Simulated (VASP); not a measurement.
# A VASP study of BaSn5 (r2SCAN): structure first, properties next, part 2 of 2

Aim: relax BaSn5 with r2SCAN, compute its properties on that cell and hold them against experiment. The start is a computed cell from the Materials Project.

VASP 6.6.1, plane waves and PAW; the level of theory is named at each step.

Still holding for the runs below: The k-mesh is coarse for a metal.

So far. Step 5 (Density of states (r2SCAN)): The finer mesh and the other smearing move the Fermi level by +0.09 eV from the 6×6×4 run, one measure of the sampling error in the zero of the bands above. Of the states within 0.3 eV of the Fermi level, the largest shares in the PAW spheres are Sn p 38 % and Sn s 8 %. The rest lies in smaller channels or between the spheres. The relaxed cell has a = 5.427, c = 7.204 Å (conventional setting).

## Step 7: Bands along the symmetry lines (r2SCAN + SOC)

This step: r2SCAN, spin-orbit coupling; plane waves and PAW (Ba_sv, Sn_d) (VASP 6.6.1).

The mesh alone shows little of the dispersion and can miss band extrema, so KPOINTS_OPT adds a path through the symmetry points after the self-consistent cycle. Spin-orbit coupling needs spinors and the noncollinear program, where each band holds one electron.

INCAR reads:

```
SYSTEM = BaSn5
PREC = Accurate
ENCUT = 400
EDIFF = 1E-06
NELM = 100
ISMEAR = 1
SIGMA = 0.2
LREAL = .FALSE.
ALGO = Normal
METAGGA = R2SCAN
LASPH = .TRUE.
LNONCOLLINEAR = .TRUE.
MAGMOM = 0 0 0 0 0 0 0 0 0 0 0 0 0 0 0 0 0 0
NBANDS = 98
GGA_COMPAT = .FALSE.
LSORBIT = .TRUE.
LORBIT = 11
LWAVE = .FALSE.
LCHARG = .FALSE.
KPAR = 4
```

POSCAR reads:

```
BaSn5
1.0
    5.4266290551      0.0000000000      0.0000000000
   -2.7133145276      4.6995986187      0.0000000000
    0.0000000000      0.0000000000      7.2043089875
Ba Sn
1 5
Direct
    0.0000000000      0.0000000000      0.5000000000
    0.6666666700      0.3333333300      0.7974050852
    0.0000000000      0.0000000000      0.0000000000
    0.6666666700      0.3333333300      0.2025949148
    0.3333333300      0.6666666700      0.2025949148
    0.3333333300      0.6666666700      0.7974050852
```

KPOINTS reads:

```
Automatic mesh
0
Gamma
5 5 3
0 0 0
```

KPOINTS_OPT reads:

```
Line mode
16
Line-mode
Reciprocal
  0.00000000   0.00000000   0.00000000 GAMMA
  0.50000000   0.00000000   0.00000000 M

  0.50000000   0.00000000   0.00000000 M
  0.33333333   0.33333333   0.00000000 K

  0.33333333   0.33333333   0.00000000 K
  0.00000000   0.00000000   0.00000000 GAMMA

  0.00000000   0.00000000   0.00000000 GAMMA
  0.00000000   0.00000000   0.50000000 A

  0.00000000   0.00000000   0.50000000 A
  0.50000000   0.00000000   0.50000000 L

  0.50000000   0.00000000   0.50000000 L
  0.33333333   0.33333333   0.50000000 H

  0.33333333   0.33333333   0.50000000 H
  0.00000000   0.00000000   0.50000000 A

  0.50000000   0.00000000   0.50000000 L
  0.50000000   0.00000000   0.00000000 M

  0.33333333   0.33333333   0.00000000 K
  0.33333333   0.33333333   0.50000000 H
```

The projector-augmented-wave data sets are Ba_sv and Sn_d (PBE family, release 64).

Run with:

```console
$ mpirun -np 4 vasp_ncl
```

The job ended after 23 min (4 MPI ranks of Intel Xeon 6975P-C (Granite Rapids), shared host; peak memory 2.9 GiB; 1.6 h of CPU time).

Numbers from this step:

* SCF cycles: 14
* bands: 98
* irreducible k-points: 10
* free energy (TOTEN): -152.0247 eV
* energy at zero smearing: -152.0252 eV
* Fermi energy: 6.638 eV
* pressure: -0.09891 GPa

On-site spin-orbit energy by atom:

```tsv
atom	on-site spin-orbit energy (eV)
Ba1	-0.372
Sn2	-0.110
Sn3	-0.107
Sn4	-0.110
Sn5	-0.110
Sn6	-0.110
```

Electronic bands along the path, in eV, zero at the Fermi level; # counts the bands kept:

```tsv
point	#19	#20	#21	#22	#23	#24	#25	#26
Γ	-1.21	-1.21	-0.81	-0.81	-0.02	-0.02	0.43	0.43
0.47 of the way	-1.07	-1.07	-0.49	-0.49	0.80	0.80	1.02	1.02
M	0.43	0.43	1.61	1.61	2.00	2.00	2.16	2.16
0.53 of the way	-0.02	-0.02	0.44	0.44	2.68	2.68	2.76	2.76
K	-0.68	-0.68	1.60	1.60	1.77	1.77	2.02	2.02
0.47 of the way	0.01	0.01	0.50	0.50	1.25	1.25	1.37	1.37
Γ	-1.21	-1.21	-0.81	-0.81	-0.02	-0.02	0.43	0.43
0.53 of the way	-1.54	-1.54	-1.22	-1.22	-0.69	-0.69	0.75	0.75
A	-1.85	-1.85	-1.63	-1.63	-1.58	-1.58	1.02	1.02
0.53 of the way	-0.24	-0.24	0.13	0.13	0.48	0.48	1.23	1.23
L	0.94	0.94	1.28	1.28	1.32	1.32	1.48	1.48
0.47 of the way	0.19	0.19	0.57	0.57	0.89	0.89	1.61	1.61
H	-0.81	-0.81	0.59	0.59	0.64	0.64	0.71	0.71
0.53 of the way	-0.03	-0.03	0.22	0.22	0.64	0.64	1.03	1.03
A	-1.85	-1.85	-1.63	-1.63	-1.58	-1.58	1.02	1.02
jump to L	0.94	0.94	1.28	1.28	1.32	1.32	1.48	1.48
0.53 of the way	0.73	0.73	1.50	1.50	2.04	2.04	2.13	2.13
M	0.43	0.43	1.61	1.61	2.00	2.00	2.16	2.16
jump to K	-0.68	-0.68	1.60	1.60	1.77	1.77	2.02	2.02
0.47 of the way	-0.76	-0.76	1.25	1.25	1.52	1.52	1.72	1.72
H	-0.81	-0.81	0.59	0.59	0.64	0.64	0.71	0.71
```

Of the projections kept (Ba, Sn), the largest for each band there; the rest of the weight can lie on other orbitals:

```tsv
point	#19	#20	#21	#22	#23	#24	#25	#26
Γ	Sn 1.00	Sn 1.00	Sn 1.00	Sn 1.00	Sn 1.00	Sn 1.00	Sn 0.98	Sn 0.98
M	Sn 0.91	Sn 0.91	Sn 0.99	Sn 0.99	Sn 0.98	Sn 0.98	Sn 0.56	Sn 0.56
K	Sn 0.98	Sn 0.98	Sn 0.78	Sn 0.78	Sn 0.73	Sn 0.73	Sn 0.98	Sn 0.98
Γ	Sn 1.00	Sn 1.00	Sn 1.00	Sn 1.00	Sn 1.00	Sn 1.00	Sn 0.98	Sn 0.98
A	Sn 0.90	Sn 0.90	Sn 0.75	Sn 0.75	Sn 0.87	Sn 0.87	Sn 0.84	Sn 0.84
L	Sn 0.95	Sn 0.95	Sn 0.74	Sn 0.74	Sn 0.99	Sn 0.99	Sn 0.93	Sn 0.93
```

Force by atom:

```tsv
atom	x (eV/Å)	y (eV/Å)	z (eV/Å)	size
Ba1	0.000	0.000	0.000	0.000
Sn2	0.000	0.000	-0.335	0.335
Sn3	0.000	0.000	0.000	0.000
Sn4	0.000	0.000	0.335	0.335
Sn5	0.000	0.000	0.335	0.335
Sn6	0.000	0.000	-0.335	0.335
```

There is no gap at this level.

Of the bands kept, 6 cross the Fermi level on this path (spinor bands, one electron each).

## Step 8: Self-consistent run (r2SCAN), changed input

This step: r2SCAN; plane waves and PAW (Ba_sv, Sn_d) (VASP 6.6.1).

A single point gives energy, forces and stress at these settings. Some settings are moved from the usual, to see what they do.

INCAR reads:

```
SYSTEM = BaSn5
PREC = Accurate
ENCUT = 400
EDIFF = 1E-06
NELM = 100
ISMEAR = 1
SIGMA = 0.2
LREAL = .FALSE.
ALGO = Normal
METAGGA = R2SCAN
LASPH = .TRUE.
NBANDS = 49
LORBIT = 11
LWAVE = .FALSE.
LCHARG = .FALSE.
KPAR = 4
ISIF = 2
NELMDL = -8
NELECT = 79
```

POSCAR is that of step 7.

KPOINTS reads:

```
Automatic mesh
0
Gamma
6 6 4
0 0 0
```

Run with:

```console
$ mpirun -np 4 vasp_std
```

Elapsed: 60 s, on 4 MPI ranks; peak memory 1.2 GiB; 3.9 min of CPU time.

The run converged; its settings lie outside those of the reference runs, so its numbers are set aside.

Settings moved from the usual: NELMDL = -8 and NELECT = 79.0.

NELECT differs from the neutral count, so the cell is charged against a uniform background: another system, not a numerical setting. NELMDL acts on the way to self-consistency or on speed; a fully converged result doesn't depend on them, though slow mixing can meet EDIFF with the stress still off.

## Step 9: Results

| Property | Result |
| --- | --- |
| relaxed volume | 30.62 Å³/atom |
| relaxed conventional cell a, b, c | 5.427, 5.427, 7.204 Å; angles 90.0, 90.0, 120.0° |
| space group after relaxing, within 0.02 Å | P6/mmm (No. 191) |
| band gap | none, a metal |
| DOS at the Fermi level | 2.31 states/eV/cell |
| highest zone-centre mode | 156 cm⁻¹ |
| band gap (r2SCAN + SOC) | none, a metal |

With r2SCAN, BaSn5 relaxes to 30.62 Å³/atom in space group P6/mmm (held by the symmetry of the run) and comes out as a metal. Bands along the symmetry lines (r2SCAN): Of the bands kept, 3 cross the Fermi level on this path. Zone-centre phonons (r2SCAN): The highest mode in this list at Γ, 155.6 cm⁻¹, is mostly motion of Sn (100 % of the kinetic energy). Bands along the symmetry lines (r2SCAN + SOC): Of the bands kept, 6 cross the Fermi level on this path (spinor bands, one electron each). The k-sampling is coarse for a metal, so the Fermi level, pressures and the shape of the cell carry errors. Modes at Γ alone can't show that the crystal is stable at other wave vectors. No search among competing phases was made, and a listed structure need not be the one stable at ambient conditions. All values are for a static lattice at zero temperature.

Computed beside measured:

| quantity | measured | r2SCAN |
| --- | --- | --- |
| lattice constant a (Å) | 5.37 | 5.427 (+1.1 %) |
| lattice constant c (Å) | 7.097 | 7.204 (+1.5 %) |

Measured values from arxiv:2202.12091 (2022).

**Verdict.** The lattice constant a is off by +1.1 %: fair agreement. The lattice constant c is off by +1.5 %: fair agreement. The grades are ours: good and fair within 0.7 and 1.5 % for the lattice constant a and 0.8 and 2 % for the lattice constant c. Zero-point motion and thermal expansion (measured at up to 300 K) are not in the computed lattice constants. As a rule both would widen the computed cell, so the excess over experiment is if anything larger than shown.

[Lines on the potential files, build, host, timing and source positions are cut from VASP's logs without a mark.]

[Logs are printed without paths, hosts, clocks, repeated set-up lines and the standing remarks that a program may print on its own settings, such as how far it seeks lower states.]

[Hosts, paths, dates, database ids (printed as entryN), source tags and the programs' standing remarks are cut or masked in the printed files.]

[A measured line is paired with the nearest computed mode of its activity, which favours agreement.]

[In band tables of VASP the shares of atoms and orbitals are scaled to a sum of 1 inside the atoms' spheres.]
